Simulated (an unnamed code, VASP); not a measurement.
## Bi (Bismuth) in two plane-wave programs

Wanted: the spread between two codes on one cell, functional and k mesh. The structure shown is the end of the unnamed-code relaxation below.

Program: the unnamed code. Level of theory: plane waves, with VASP 6.6.1 beside it; LDA. Results are calculated unless marked as measured.

### Step 1. The starting structure

It takes space group R-3m (No. 166, trigonal). Conventional cell: a = 4.532 Å, b = 4.532 Å, c = 11.156 Å, α = 90.00°, β = 90.00°, γ = 120.00°. Nearest to Bi lie 6 Bi at 3.07 to 3.37 Å.

As a file:

```cif
data_structure
_symmetry_space_group_name_H-M 'P 1'
_symmetry_Int_Tables_number 1
_cell_length_a 4.5468
_cell_length_b 4.5468
_cell_length_c 4.5468
_cell_angle_alpha 59.783
_cell_angle_beta 59.783
_cell_angle_gamma 59.783
_cell_volume 66.14
loop_
_atom_site_label
_atom_site_type_symbol
_atom_site_fract_x
_atom_site_fract_y
_atom_site_fract_z
_atom_site_occupancy
Bi1 Bi 0.23844 0.23844 0.23844 1
Bi2 Bi 0.76156 0.76156 0.76156 1
```

### Step 2. The unnamed code: relaxation, LDA

The unnamed code runs on its PAW soft_1 files.

This run makes the geometry at which the two programs are then compared.

Input file input.yaml:

```yaml
crystal:
  lattice:
    - [2.2593967269, 1.3044633085, 3.7185506572]
    - [-2.2593967269, 1.3044633085, 3.7185506572]
    - [0.0, -2.608926617, 3.7185506572]
  atoms:
    - { symbol: Bi, position: [0.2380216075, 0.238021607, 0.2380216075] }
    - { symbol: Bi, position: [0.7619783925, 0.761978393, 0.7619783925] }
  conventional_axes: [[1, -1, 0], [0, 1, -1], [1, 1, 1]]
kpoints:
  mp_grid: { grid: [12, 12, 12] }
hamiltonian:
  xc: lda
  pseudopotentials: { kind: paw, paw: { folder: soft_1 }, xc_functional: pbe }
scf:
  occupations: { method: methfessel_paxton, width: 0.2 }
output:
  forces: true
  stress: true
  eigenvalues: true
relax:
  adjacent_minimum: "off"
  f_tol: 0.001
  max_steps: 60
  cell: { stress_tol: 0.01, fix: [c, angles] }
```

The run is started by

```bash
$ dft run input.yaml --threads 4 --pin off --max-ram 10240MiB --backend cpu --events-out ev --progress --plain --runs-dir out
```

Numbers of over 12 decimals in the logs are rounded to 6 here.

Output:

```text
Warning: crystal.symmetry: narrowed to the stabiliser of the fixed cell quantities (relax.cell.fix) — unitary ops 12 → 4. The narrowing is safe, since a smaller group never makes results wrong: the run goes on under it, on as many k-points as the starting group would need, or more. Excluded: 8 operations that would move a fixed cell quantity at a test strain (relax.cell.fix fixes c, alpha, beta, gamma). The cell can leave their symmetry as it relaxes.
Engine: dft, aarch64-unknown-linux-gnu
Pseudopotentials: kind: paw
Pseudopotential: Bi, paw, valence charge 15, recommended cutoff 420 eV (normal), soft_1/Bi.paw
Functional definition: SPW92
  exchange = slater_x
  correlation = pw_c
Crystal: 2 atoms, lattice volume = 65.758 Å³
Basis set: ecut = 420 eV, 1255 PW (Γ)
Bands: 19, of which v1, the nominal top of the filled ones, is band 15 counted from 1 (14 counted from 0)
Symmetry: 4 space group operations
k-points: 476 of 1728
Non-local potential: Bi, projectors of the file, l = 0: 2, l = 1: 2, l = 2: 2, l = 3: 1
PAW form: soft (Blöchl's): semilocal exchange-correlation on the pseudo side does not see the compensation charge
PAW frozen core: Bi, regenerated for the run's functional, and the local potential with it (the file was generated under x = pbe(κ = 0.804, μ = 0.219515), c = pbe(β = 0.066725))
PAW one-centre angular grid: Bi, 590 points (default); XC on 64 Gauss nodes
Initial density: superposition of atomic densities (chi_scale 0.1, normalization cell)
Initial wavefunctions: pseudopotential atomic-orbital guess
Functional: x = slater, c = lda
SCF iter   1: F=—  HF=-24175.701099 eV  |F-HF|=—  |Δ(HF+E_count)|=         —  Δρ=1.15e-2  dr2=7.39e-2  ethr=3.10e-3  ⟨swp⟩=5.5  Hψ=43616  notcnv=0
preconditioner: auto → Kerker (q_TF=auto, 2.394 Å⁻¹)  [metal: Δε(μ)=0.027 eV  Ē_g=20.371 eV  σ=0.200 eV  W_gap=0.12  n_scr=14 (ndim 8)  ℏωp=25.1 eV  f_vac=0.000  D(μ)=0.21/eV (n_scr^D=0)]
SCF iter   2: F=—  HF=-24175.685200 eV  |F-HF|=—  |Δ(HF+E_count)|=   1.59e-2  S|Δr|=    0.00e0  Δρ=7.18e-3  dr2=3.06e-2  ethr=2.46e-4  ⟨swp⟩=1.0  Hψ=12852  notcnv=0
SCF iter   3: F=—  HF=-24175.678603 eV  |F-HF|=—  |Δ(HF+E_count)|=   6.60e-3  S|Δr|=    0.00e0  Δρ=1.05e-3  dr2=1.17e-3  ethr=1.02e-4  ⟨swp⟩=2.0  Hψ=16184  notcnv=0
SCF iter   4: F=—  HF=-24175.678453 eV  |F-HF|=—  |Δ(HF+E_count)|=   1.51e-4  S|Δr|=    0.00e0  Δρ=3.32e-4  dr2=1.15e-4  ethr=3.89e-6  ⟨swp⟩=3.0  Hψ=16735  notcnv=0
SCF iter   5: F=—  HF=-24175.678454 eV  |F-HF|=—  |Δ(HF+E_count)|=   1.46e-6  S|Δr|=    0.00e0  Δρ=1.48e-4  dr2=1.74e-5  ethr=3.82e-7  ⟨swp⟩=2.6  Hψ=15900  notcnv=0
SCF iter   6: F=—  HF=-24175.678448 eV  |F-HF|=—  |Δ(HF+E_count)|=   5.64e-6  S|Δr|=    0.00e0  Δρ=1.91e-5  dr2=3.12e-7  ethr=5.79e-8  ⟨swp⟩=2.0  Hψ=16190  notcnv=0
SCF iter   7: F=-24175.678448 eV  HF=-24175.678449 eV  |F-HF|=8.66e-9  |Δ(HF+E_count)|=   2.82e-8  S|Δr|=    0.00e0  Δρ=4.46e-6  dr2=2.08e-8  ethr=3.33e-10  ⟨swp⟩=5.7  Hψ=43415  notcnv=0
SCF 1 converged in 7 iterations: F = -24175.678448 eV  dr2 = 2.08e-8
  greatest PAW one-centre occupation: 0.988 electrons in one spin orbital (limit 2), on the Bi atom at site 1 (counted from 0), in its partial waves of l = 2
relax step   1: F+E_penalty+E_count = -24175.67844850 eV  Δ(F+E_penalty+E_count) = +0.000e0 eV  max|allowed force component| = 4.894e-2 eV/Å  Δτ_max = 0.0000 Å  P = +0.779 GPa  Ω = 65.758 Å³  fix = [c, alpha, beta, gamma]  reactions: c +1.461 GPa; alpha +0.000, beta -0.000, gamma +0.000 GPa/rad  (7 SCF iters, dr2 threshold 1.00e-7 eV, accepted)
[...]
relax step   2: F+E_penalty+E_count = -24175.67883078 eV  Δ(F+E_penalty+E_count) = -3.823e-4 eV  max|allowed force component| = 2.440e-2 eV/Å  Δτ_max = 0.0069 Å  P = +0.097 GPa  Ω = 66.402 Å³  energy of the carried Pulay correction = -5.186e-5 eV  fix = [c, alpha, beta, gamma]  reactions: c +0.873 GPa; alpha -0.000, beta +0.000, gamma -0.000 GPa/rad  (4 SCF iters, dr2 threshold 2.00e-7 eV, accepted)
[...]
relax step   3: F+E_penalty+E_count = -24175.67915251 eV  Δ(F+E_penalty+E_count) = -3.217e-4 eV  max|allowed force component| = 2.013e-4 eV/Å  Δτ_max = 0.0022 Å  P = +0.358 GPa  Ω = 66.141 Å³  energy of the carried Pulay correction = -3.089e-5 eV  fix = [c, alpha, beta, gamma]  reactions: c +1.095 GPa; alpha -0.000, beta +0.000, gamma -0.000 GPa/rad  (4 SCF iters, dr2 threshold 2.00e-7 eV, accepted)
[...]
relax step   4: F+E_penalty+E_count = -24175.67918417 eV  Δ(F+E_penalty+E_count) = -3.165e-5 eV  max|allowed force component| = 2.341e-4 eV/Å  Δτ_max = 0.0000 Å  P = +0.359 GPa  Ω = 66.141 Å³  fix = [c, alpha, beta, gamma]  reactions: c +1.095 GPa; alpha -0.000, beta +0.000, gamma -0.000 GPa/rad  stress off target by 9.51e-3 GPa on what of the cell is left free  SCF on the basis re-selected at this cell (its energy is not comparable with the rows above)  (6 SCF iters)
basis re-selected at this cell: Δ(F+E_penalty+E_count) = -3.165e-5 eV, ΔP = +0.000 GPa vs the last step (what re-selecting the basis moved, of the pressure what is left beyond the Pulay correction that the steps carried, after the strain that the cell walked since its last selection, with what the two solves' SCF thresholds leave and, on support functions, any second-order correction that the steps lacked; it is no m [...]
SCF converged after 6 iterations
Stability not checked: this state was not tested for a lower state beside it, because cold or Methfessel-Paxton smearing, or corrected tetrahedra, fill the levels in a way that the test cannot read (fill_not_monotonic; see scf.lower_state_search)
Free energy (F): -24175.679184 eV
Harris-Foulkes:  -24175.679184 eV  (|F-HF|=1.09e-11)
Internal energy: -24175.681422 eV  (E = F + TS)
E sigma→0 (E₀):  -24175.679744 eV
Entropy (-TS):   0.002238 eV (1.119 meV/atom)
Fermi energy:    10.304217 eV
--- Per-component energies (eV) ---
  E_band       = -200.131530
  E_kinetic    = 511.512194
  E_local      = -2619.356742  (includes V_loc(G=0)·N_el)
  E_nonlocal   = 825.220743
  E_hartree    = 971.274695
  E_xc         = -301.988808
  E_vxc        = -263.797230  (∫ρ·V_xc dr)
  E_paw        = -20705.232763  (= ΣΔE_a)
  E_vpaw       = -596.260317  (= ΣTr[D̂ρ^β])
  E_aug_tail   = 0.000430  (compensation charges beyond the density's cutoff)
  E_ewald      = -2857.101529
  E_core_change = -0.009642  (= ΣΔE_core)
  E_smearing   = 0.002238  (= −TS)
  E_closure    = -0.000000  (closes the sum)
  Σ components = -24175.679184   (vs F -24175.679184, Δ=0.00e0)
--- Forces (eV/Å), atoms counted from 1 ---
  atom   1  Bi    -0.00000001     0.00000000     0.00023408
  atom   2  Bi     0.00000001    -0.00000000    -0.00023408
  max |Σ_I F_I| component: 0.00e0 eV/Å
--- Stress (GPa, compression-positive) ---
       -0.009514       0.000000      -0.000000
        0.000000      -0.009514       0.000000
       -0.000000       0.000000       1.094664
  P = ⅓ Tr σ = 0.3585 GPa (3.585 kbar)
--- Band table (eV; the first three rows and the last of 476) ---
  k-point 0: bands = [... 11 lower, 2.9659, 8.8709, 8.8709, 9.0026, 13.1975, 13.4952, 13.4952, 15.8729]
  k-point 1: bands = [... 11 lower, 2.7790, 8.8854, 8.9249, 9.0306, 12.9938, 13.1604, 13.2796, 15.5059]
  k-point 2: bands = [... 11 lower, 2.2749, 8.9328, 9.0228, 9.1371, 12.3395, 12.6277, 12.7532, 15.3219]
  k-point 475: bands = [... 11 lower, -0.0674, 9.3605, 9.6754, 9.6754, 10.5742, 10.5742, 10.6553, 18.0003]
--- Relaxed structure (3 steps of the walk, 3 accepted, 1 SCFs on fresh bases) ---
  F+E_penalty+E_count = -24175.67918417 eV   max|allowed force component| = 2.341e-4 eV/Å   (the final SCF, on the basis selected at the relaxed cell)
  cell:  # Å, volume = 66.1407 Å³
    - [2.265959, 1.308252, 3.7185506572]
    - [-2.265959, 1.308252, 3.7185506572]
    - [-2.7464190950612002e-18, -2.616504, 3.7185506572]
  atoms:
    - { symbol: Bi, position: [0.238442, 0.238442, 0.238442] }
    - { symbol: Bi, position: [0.761558, 0.761558, 0.761558] }
```

Elapsed: 32 s, on 4 threads of Arm Neoverse V1, shared host; peak memory 0.73 GiB.

The column dr2 measures how far the density is from self-consistency, as an energy; F and HF (Harris–Foulkes) agree once it is small.

### Step 3. VASP: single point, LDA, pair 1

The same cell, functional (in two slightly different forms), mesh and smearing now go to VASP, with its own data sets.

Lines of VASP's logs that name or quote its potential files are left out.

Input file INCAR:

```
SYSTEM = Bi
PREC = Accurate
ENCUT = 500
EDIFF = 1E-06
NELM = 120
ISMEAR = 1
SIGMA = 0.2
LREAL = .FALSE.
ALGO = Normal
GGA = PW92
NBANDS = 21
LORBIT = 11
LWAVE = .FALSE.
LCHARG = .FALSE.
ISIF = 2
LASPH = .TRUE.
GGA_COMPAT = .FALSE.
KPAR = 2
```

Input file POSCAR:

```
Bi
1.0
    2.2659592033      1.3082521560      3.7185506572
   -2.2659592033      1.3082521560      3.7185506572
    0.0000000000     -2.6165043119      3.7185506572
Bi
2
Direct
    0.2384416033      0.2384416021      0.2384416033
    0.7615583967      0.7615583955      0.7615583967
```

Input file KPOINTS:

```
Automatic mesh
0
Gamma
12 12 12
0 0 0
```

PAW data sets: Bi_d (LDA family, release 64).

The run is started by

```bash
$ mpirun -np 2 vasp_std
```

Output:

```text
[banner, memory and clock lines left out]
running    2 mpi-ranks, on    1 nodes
 distrk:  each k-point on    1 cores,    2 groups
 distr:  one band on    1 cores,    1 groups

 POSCAR found type information on POSCAR Bi
 POSCAR found :  1 types and       2 ions
|                                                                             |
|               ----> ADVICE to this user running VASP <----                  |
|                                                                             |
|     You enforced a specific xc type in the INCAR file but a different       |
|     [... a line on the potential file left out ...]
|     I HOPE YOU KNOW WHAT YOU ARE DOING!                                     |
|                                                                             |

 LDA part: xc-table for (Slater(with rela. corr.)+PW92), standard interpolation
 POSCAR, INCAR and KPOINTS ok, starting setup
 FFT: planning ... GRIDC
 FFT: planning ... GRID_SOFT
 FFT: planning ... GRID
 WAVECAR not read
 entering main loop
       N       E                     dE             d eps       ncg     rms          rms(c)
DAV:   1     0.301859589684E+03    0.30186E+03   -0.16108E+04  7943   0.170E+03
DAV:   2     0.161063027272E+02   -0.28575E+03   -0.27987E+03  8013   0.442E+02
DAV:   3    -0.825116587920E+01   -0.24357E+02   -0.24004E+02  9460   0.146E+02
DAV:   4    -0.909045889456E+01   -0.83929E+00   -0.83873E+00  9412   0.298E+01
DAV:   5    -0.912914637954E+01   -0.38687E-01   -0.38686E-01 11295   0.572E+00    0.104E+00
DAV:   6    -0.911533689469E+01    0.13809E-01   -0.18421E-02 10357   0.151E+00    0.597E-01
DAV:   7    -0.910899855496E+01    0.63383E-02   -0.11115E-02 10318   0.122E+00    0.103E-01
DAV:   8    -0.910890842672E+01    0.90128E-04   -0.11307E-03  9132   0.428E-01    0.152E-02
DAV:   9    -0.910891149847E+01   -0.30718E-05   -0.51724E-05 11517   0.675E-02    0.627E-03
DAV:  10    -0.910891153279E+01   -0.34325E-07   -0.23591E-06  7751   0.124E-02
   1 F= -.91089115E+01 E0= -.91096761E+01  d E =0.229380E-02
```

OUTCAR, selected parts (step 3):

```text
ion  position               nearest neighbor table
   1  0.238  0.238  0.238-   2 3.07   2 3.07   2 3.07   2 3.37   2 3.37   2 3.37
   2  0.762  0.762  0.762-   1 3.07   1 3.07   1 3.07   1 3.37   1 3.37   1 3.37

  LATTYP: Found a trigonal (rhomboedric) cell.
 ALAT       =     4.5468355815
 COS(alpha) =     0.5032753999

 Subroutine GETGRP returns: Found 12 space group operations
 (whereof 12 operations were pure point group operations)

The static configuration has the point symmetry D_3d.

 Found    189 irreducible k-points:

   k-points           NKPTS =    189   k-points in BZ     NKDIM =    189   number of bands    NBANDS=     21

   dimension x,y,z NGX =    36 NGY =   36 NGZ =   36
   dimension x,y,z NGXF=    72 NGYF=   72 NGZF=   72

   ENCUT  =  500.0 eV  36.75 Ry    6.06 a.u.   8.29  8.29  8.29*2*pi/ulx,y,z

   NELECT =      30.0000    total number of electrons

 k-points in reciprocal lattice and weights: Automatic mesh
   0.00000000  0.00000000  0.00000000       0.001
   0.08333333  0.00000000 -0.00000000       0.003
   0.16666667  0.00000000 -0.00000000       0.003
   0.25000000  0.00000000  0.00000000       0.003
   0.33333333  0.00000000  0.00000000       0.003
   0.41666667  0.00000000 -0.00000000       0.003
   0.50000000  0.00000000  0.00000000       0.002
   0.08333333  0.08333333 -0.00000000       0.003
   0.16666667  0.08333333  0.00000000       0.007
[...]
-0.41666667  0.50000000  0.41666667       0.003
   0.50000000  0.50000000  0.50000000       0.001

 average (electrostatic) potential at core
       1-104.0660       2-104.0660

 E-fermi :   6.7933

 k-point     1 :       0.0000    0.0000    0.0000
  band No.  band energies     occupation
    ...
     11      -6.6368      2.00000
     12      -0.4547      2.00000
     13       5.3483      2.00000
     14       5.3483      2.00000
     15       5.4810      2.00000
     16       9.6731     -0.00000
     17       9.9744     -0.00000
     18       9.9744     -0.00000
     19      12.3350      0.00000
     20      12.3350      0.00000
    ...

 k-point     2 :       0.0833    0.0000   -0.0000
  band No.  band energies     occupation
    ...
     11      -6.5681      2.00000
     12      -0.6456      2.00000
     13       5.3627      2.00000
     14       5.4049      2.00000
     15       5.5096      2.00000
     16       9.4721     -0.00000
     17       9.6427     -0.00000
     18       9.7586     -0.00000
     19      11.9686      0.00000
     20      12.4212      0.00000
    ...

 k-point     3 :       0.1667    0.0000   -0.0000
  band No.  band energies     occupation
    ...
     11      -6.3632      2.00000
     12      -1.1588      2.00000
     13       5.4097      2.00000
     14       5.5040      2.00000
     15       5.6216      2.00000
     16       8.8289     -0.00000
     17       9.1063     -0.00000
     18       9.2317     -0.00000
     19      11.7851      0.00000
     20      12.7395      0.00000
    ...

  Total        0.0301616      0.0301616      0.4776720      0.0000000      0.0000000      0.0000000
  in kB        0.7306274      0.7306274     11.5710272      0.0000000      0.0000000      0.0000000
  external PRESSURE =       4.3440940 kB  Pullay stress =       0.0000000 kB

  energy-cutoff  :      500.00
  volume of cell :       66.14
      direct lattice vectors                 reciprocal lattice vectors
     2.265959203  1.308252156  3.718550657     0.220657106  0.127396440  0.089640660
    -2.265959203  1.308252156  3.718550657    -0.220657106  0.127396440  0.089640660
     0.000000000 -2.616504312  3.718550657     0.000000000 -0.254792879  0.089640660

 POSITION                                       TOTAL-FORCE (eV/Angst)
 -----------------------------------------------------------------------------------
      0.00000     -0.00000      2.65997         0.000000      0.000000      0.013241
      0.00000     -0.00000      8.49568         0.000000     -0.000000     -0.013241
 -----------------------------------------------------------------------------------
    total drift:                               -0.000005      0.000003      0.000009

  FREE ENERGIE OF THE ION-ELECTRON SYSTEM (eV)
  ---------------------------------------------------
  free  energy   TOTEN  =        -9.1089115328 eV

  energy  without entropy=       -9.1112053366  energy(sigma->0) =       -9.10967613

 total charge
# of ion       s       p       d       tot
------------------------------------------
    1        1.534   1.382   9.916  12.832
    2        1.534   1.382   9.916  12.832
--------------------------------------------------
tot          3.067   2.765  19.832  25.664

[... 3 further parts left out ...]
```

The run ends at a pressure of 0.43 GPa, with forces up to 0.013 eV/Å.

### Step 4. Side by side

Known differences besides the potentials themselves: the cutoff is 420 eV in the unnamed code and 500 eV in VASP; VASP's log shows a relativistic correction to its local exchange, the unnamed code's none; the unnamed code's pressure holds a Pulay correction, VASP's none. Total energies have different zeros and are not compared.

Both answers:

| quantity | unnamed code | VASP | difference |
| --- | --- | --- | --- |
| pressure (GPa) | 0.36 | 0.43 | -0.08 |

The largest component of a force difference here is 13 meV/Å.

### Step 5. The unnamed code: relaxation, LDA

This run makes the geometry at which the two programs are then compared. The cell compared in this pair holds 66.74 Å³, against 66.14 Å³ for the pair before.

The structure compared here is the end of the unnamed-code relaxation.

input.yaml, the sections that differ from step 2:

```yaml
crystal:
  lattice:
    - [2.2469292095, 1.2972651839, 3.7952218048]
    - [-2.2469292095, 1.2972651839, 3.7952218048]
    - [0.0, -2.5945303679, 3.7952218048]
  atoms:
    - { symbol: Bi, position: [0.2371620087, 0.2371620087, 0.2371620087] }
    - { symbol: Bi, position: [0.7628379913, 0.7628379913, 0.7628379913] }
  conventional_axes: [[1, -1, 0], [0, 1, -1], [1, 1, 1]]
# kpoints, hamiltonian, scf, output, relax: as in step 2
```

The run is started by

```bash
$ dft run input.yaml --threads 4 --pin off --max-ram 10240MiB --backend cpu --events-out ev --progress --plain --runs-dir out
```

Output:

```text
[...]
Crystal: 2 atoms, lattice volume = 66.375 Å³
Basis set: ecut = 420 eV, 1291 PW (Γ)
Bands: 19, of which v1, the nominal top of the filled ones, is band 15 counted from 1 (14 counted from 0)
Symmetry: 4 space group operations
k-points: 476 of 1728
[...]
k-point 475: bands = [... 11 lower, -0.1504, 9.3023, 9.6027, 9.6027, 10.5857, 10.5857, 10.6744, 17.6653]
--- Relaxed structure (3 steps of the walk, 3 accepted, 1 SCFs on fresh bases) ---
[...]
cell:  # Å, volume = 66.7414 Å³
    - [2.253117, 1.300838, 3.795222]
    - [-2.253117, 1.300838, 3.795222]
    - [-2.85127802013604e-19, -2.601675, 3.795222]
  atoms:
    - { symbol: Bi, position: [0.237594, 0.237594, 0.237594] }
    - { symbol: Bi, position: [0.762406, 0.762406, 0.762406] }
[key lines of the parts left out:]
SCF converged after 6 iterations
Free energy (F): -24175.685323 eV
Fermi energy:    10.175951 eV
P = ⅓ Tr σ = 0.1112 GPa (1.112 kbar)
```

It took 32 s on 4 threads of Arm Neoverse V1, shared host; peak memory 0.74 GiB.

(Continued in part 2 of 2.)

[Lines on the potential files, build, host, timing and source positions are cut from VASP's logs without a mark.]

[Logs are printed without paths, hosts, clocks, repeated set-up lines and the standing remarks that a program may print on its own settings, such as how far it seeks lower states.]

[Hosts, paths, dates, database ids (printed as entryN), source tags and the programs' standing remarks are cut or masked in the printed files.]

[VASP runs that did not converge can be left out without a line of their own.]
